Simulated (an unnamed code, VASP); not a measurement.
# HfC in two plane-wave programs, part 2 of 2

One calculation is typed for both programs; each brings its own data sets. How far apart do they land? The structure shown is the end of the unnamed-code relaxation below.

VASP 6.6.1 and the unnamed code.

So far: Starting point; the unnamed code: relaxation, LDA; VASP: single point, LDA, pair 1; Differences.

## (6) VASP: single point, LDA, pair 2

Level of this step: LDA; plane waves and PAW (C, Hf_pv) (VASP).

The same cell, functional (in two slightly different forms), mesh and smearing now go to VASP, with its own data sets.

Input file INCAR:

```
SYSTEM = HfC
PREC = Accurate
ENCUT = 600
EDIFF = 1E-06
NELM = 120
ISMEAR = 1
SIGMA = 0.2
LREAL = .FALSE.
ALGO = Normal
GGA = PW92
NBANDS = 13
LASPH = .TRUE.
LORBIT = 11
LWAVE = .FALSE.
LCHARG = .FALSE.
ISIF = 2
GGA_COMPAT = .FALSE.
KPAR = 2
```

Input file POSCAR:

```
HfC
1.0
    0.0573622733      2.3204652286      2.2739575253
    2.3204652286      0.0573622733      2.2739575253
    2.3778275019      2.3778275019      0.0000000000
C Hf
1 1
Direct
    0.0000000000      0.0000000000      0.0000000000
    0.5000000000      0.5000000000      0.5000000000
```

Input file KPOINTS:

```
Automatic mesh
0
Gamma
16 16 16
0 0 0
```

Potentials, in the order of the species: C and Hf_pv (LDA family, release 64).

Launch:

```bash
> mpirun -np 2 vasp_std
```

Numbers of over 12 decimals in the logs are rounded to 6 here.

What it wrote:

```text
[banner, memory and clock lines left out]
running    2 mpi-ranks, on    1 nodes
[...]
[... a notice as in an earlier step ...]

 LDA part: xc-table for (Slater(with rela. corr.)+PW92), standard interpolation
 POSCAR, INCAR and KPOINTS ok, starting setup
[...]
entering main loop
       N       E                     dE             d eps       ncg     rms          rms(c)
DAV:   1     0.234297104455E+02    0.23430E+02   -0.85611E+03 16154   0.118E+03
DAV:   2    -0.243004497024E+02   -0.47730E+02   -0.44832E+02 20436   0.220E+02
DAV:   3    -0.259977152428E+02   -0.16973E+01   -0.16875E+01 20335   0.297E+01
DAV:   4    -0.260076522201E+02   -0.99370E-02   -0.99298E-02 17978   0.269E+00
[...]
DAV:  10    -0.228448611817E+02    0.47820E-03   -0.18405E-03 19552   0.311E-01    0.848E-02
DAV:  11    -0.228448604071E+02    0.77453E-06   -0.82366E-05 19541   0.808E-02    0.724E-02
DAV:  12    -0.228448601487E+02    0.25843E-06   -0.17357E-06 16930   0.113E-02
   1 F= -.22844860E+02 E0= -.22844785E+02  d E =-.226760E-03
```

Parts of OUTCAR (step 6):

```text
  Total       -1.2954374     -1.2954374      0.0316836     -1.2974164      0.0000000      0.0000000
  in kB      -84.8066713    -84.8066713      2.0741879    -84.9362238      0.0000000      0.0000000
  external PRESSURE =     -55.8463849 kB  Pullay stress =       0.0000000 kB

 POSITION                                       TOTAL-FORCE (eV/Angst)
 -----------------------------------------------------------------------------------
      0.00000      0.00000      0.00000         0.000000      0.000000     -0.000000
      2.37783      2.37783      2.27396        -0.000000     -0.000000      0.000000
 -----------------------------------------------------------------------------------
    total drift:                                0.000000      0.000000      0.000000

  FREE ENERGIE OF THE ION-ELECTRON SYSTEM (eV)
  ---------------------------------------------------
  free  energy   TOTEN  =       -22.8448601487 eV

  energy  without entropy=      -22.8446333885  energy(sigma->0) =      -22.84478456

[... 1 part as in an earlier step ...]

[... 2 further parts left out ...]
[key lines of the parts left out:]
E-fermi :   6.0825
```

The run ends at a pressure of -5.58 GPa.

## (7) Side by side

What differs besides the data sets and the points named for the pairs above, as far as they apply: the data sets hold 30 valence electrons in the unnamed code (on its PAW soft_1 files) and 14 in VASP. Total energies have different zeros and are not compared.

The two programs side by side:

```
      quantity  unnamed  VASP  difference
pressure (GPa)   -5.67  -5.58       -0.09
```

## (8) the unnamed code: relaxation, LDA

This run makes the geometry at which the two programs are then compared. The cell compared in this pair holds 23.36 Å³, against 24.47 Å³ for the pair before.

The structure compared here is the end of the unnamed-code relaxation.

Input file input.yaml:

```yaml
crystal:
  lattice:
    - [-0.056292923, 2.251210617, 2.2953894384]
    - [2.251210617, -0.056292923, 2.2953894384]
    - [2.1949176939, 2.1949176939, 0.0]
  atoms:
    - { symbol: C, position: [0.0, 0.0, 0.0] }
    - { symbol: Hf, position: [0.5, 0.5, 0.5] }
  conventional_axes: [[0, 0, 1], [1, -1, 0], [1, 1, -1]]
kpoints:
  mp_grid: { grid: [16, 16, 16] }
hamiltonian:
  xc: lda
  pseudopotentials: { kind: paw, paw: { folder: soft_1 }, xc_functional: pbe }
scf:
  occupations: { method: methfessel_paxton, width: 0.2 }
output:
  forces: true
  stress: true
  eigenvalues: true
relax:
  adjacent_minimum: "off"
  f_tol: 0.001
  max_steps: 60
  cell: { stress_tol: 0.01, fix: [a, angles] }
```

Launch:

```bash
> dft run input.yaml --threads 4 --pin off --max-ram 10240MiB --backend cpu --events-out ev --progress --plain --runs-dir out
```

What it wrote:

```text
[...]
Crystal: 2 atoms, lattice volume = 23.251 Å³
Basis set: ecut = 420 eV, 447 PW (Γ)
Bands: 19, of which v1, the nominal top of the filled ones, is band 15 counted from 1 (14 counted from 0)
Symmetry: 8 space group operations
[...]
k-points: 621 of 4096
[...]
k-point 620: bands = [... 11 lower, 9.1164, 17.1418, 17.6627, 19.6436, 20.1739, 25.4144, 26.9310, 26.9397]
--- Relaxed structure (5 steps of the walk, 5 accepted, 2 SCFs on fresh bases) ---
[...]
cell:  # Å, volume = 23.3575 Å³
    - [-0.060167, 2.255084, 2.298160]
    - [2.255084, -0.060167, 2.298160]
    - [2.194918, 2.194918, -4.781149041446503e-11]
  atoms:
    - { symbol: C, position: [0, 0, 0] }
    - { symbol: Hf, position: [0.500000, 0.500000, 0.500000] }
[key lines of the parts left out:]
SCF converged after 4 iterations
Free energy (F): -15722.454445 eV
Fermi energy:    19.790857 eV
P = ⅓ Tr σ = 6.5267 GPa (65.267 kbar)
```

Elapsed: 32 s, on 4 threads of Arm Neoverse V1, shared host; peak memory 0.56 GiB.

## (9) VASP: single point, LDA, pair 3

The same cell, functional (in two slightly different forms), mesh and smearing now go to VASP, with its own data sets.

INCAR is that of step 6.

Input file POSCAR:

```
HfC
1.0
   -0.0601665630      2.2550842569      2.2981601356
    2.2550842569     -0.0601665630      2.2981601356
    2.1949176939      2.1949176939      0.0000000000
C Hf
1 1
Direct
    0.0000000000      0.0000000000      0.0000000000
    0.5000000000      0.5000000000      0.5000000000
```

KPOINTS is that of step 6.

Launch:

```bash
> mpirun -np 2 vasp_std
```

What it wrote:

```text
[... set-up lines as in an earlier step ...]
 entering main loop
       N       E                     dE             d eps       ncg     rms          rms(c)
DAV:   1     0.237792072152E+02    0.23779E+02   -0.86598E+03 16170   0.119E+03
DAV:   2    -0.242915826820E+02   -0.48071E+02   -0.45196E+02 20333   0.222E+02
DAV:   3    -0.259468112976E+02   -0.16552E+01   -0.16469E+01 20229   0.294E+01
DAV:   4    -0.259556816327E+02   -0.88703E-02   -0.88693E-02 18130   0.257E+00
[...]
DAV:  10    -0.228357767006E+02    0.43062E-03   -0.15595E-03 19543   0.291E-01    0.631E-02
DAV:  11    -0.228357765989E+02    0.10165E-06   -0.68119E-05 19446   0.741E-02    0.649E-02
DAV:  12    -0.228357762471E+02    0.35180E-06   -0.13026E-06 14757   0.102E-02
   1 F= -.22835776E+02 E0= -.22835777E+02  d E =0.187235E-05
```

Parts of OUTCAR (step 9):

```text
  Total        1.4972934      1.4972934      0.0400084      1.4224009      0.0000000      0.0000000
  in kB      102.7048432    102.7048432      2.7443228     97.5676944      0.0000000      0.0000000
  external PRESSURE =      69.3846697 kB  Pullay stress =       0.0000000 kB

 POSITION                                       TOTAL-FORCE (eV/Angst)
 -----------------------------------------------------------------------------------
      0.00000      0.00000      0.00000         0.000000     -0.000000      0.000000
      2.19492      2.19492      2.29816         0.000000      0.000000     -0.000000
 -----------------------------------------------------------------------------------
    total drift:                                0.000000      0.000000      0.000000

  FREE ENERGIE OF THE ION-ELECTRON SYSTEM (eV)
  ---------------------------------------------------
  free  energy   TOTEN  =       -22.8357762471 eV

  energy  without entropy=      -22.8357781195  energy(sigma->0) =      -22.83577687

[... 1 part as in an earlier step ...]

[... 2 further parts left out ...]
[key lines of the parts left out:]
E-fermi :   6.4568
```

The run ends at a pressure of 6.94 GPa.

## (10) Side by side

What differs besides the data sets and the points named for the pairs above, as far as they apply: the data sets hold 30 valence electrons in the unnamed code (on its PAW soft_1 files) and 14 in VASP. Total energies have different zeros and are not compared.

The two programs side by side:

```csv
quantity,unnamed code,VASP,difference
pressure (GPa),6.53,6.94,-0.41
```

## (11) Outcome

```yaml
difference_in_pressure_single_point_lda_pair_1: -0.37 GPa
difference_in_pressure_single_point_lda_pair_2: -0.088 GPa
difference_in_pressure_single_point_lda_pair_3: -0.41 GPa
```

The difference in pressure is -0.41 GPa (single point, LDA, pair 3), within the 1 GPa picked in this series as the mark of a large difference. The data sets hold unlike numbers of valence electrons (30 in the unnamed code and 14 in VASP), so part of the differences may come from the potentials. 3 further pairs of this series are not shown here. How closely two codes agree says nothing of how well the functional describes the real material.

[Lines on the potential files, build, host, timing and source positions are cut from VASP's logs without a mark.]

[Logs are printed without paths, hosts, clocks, repeated set-up lines and the standing remarks that a program may print on its own settings, such as how far it seeks lower states.]

[Hosts, paths, dates, database ids (printed as entryN), source tags and the programs' standing remarks are cut or masked in the printed files.]

[VASP runs that did not converge can be left out without a line of their own.]
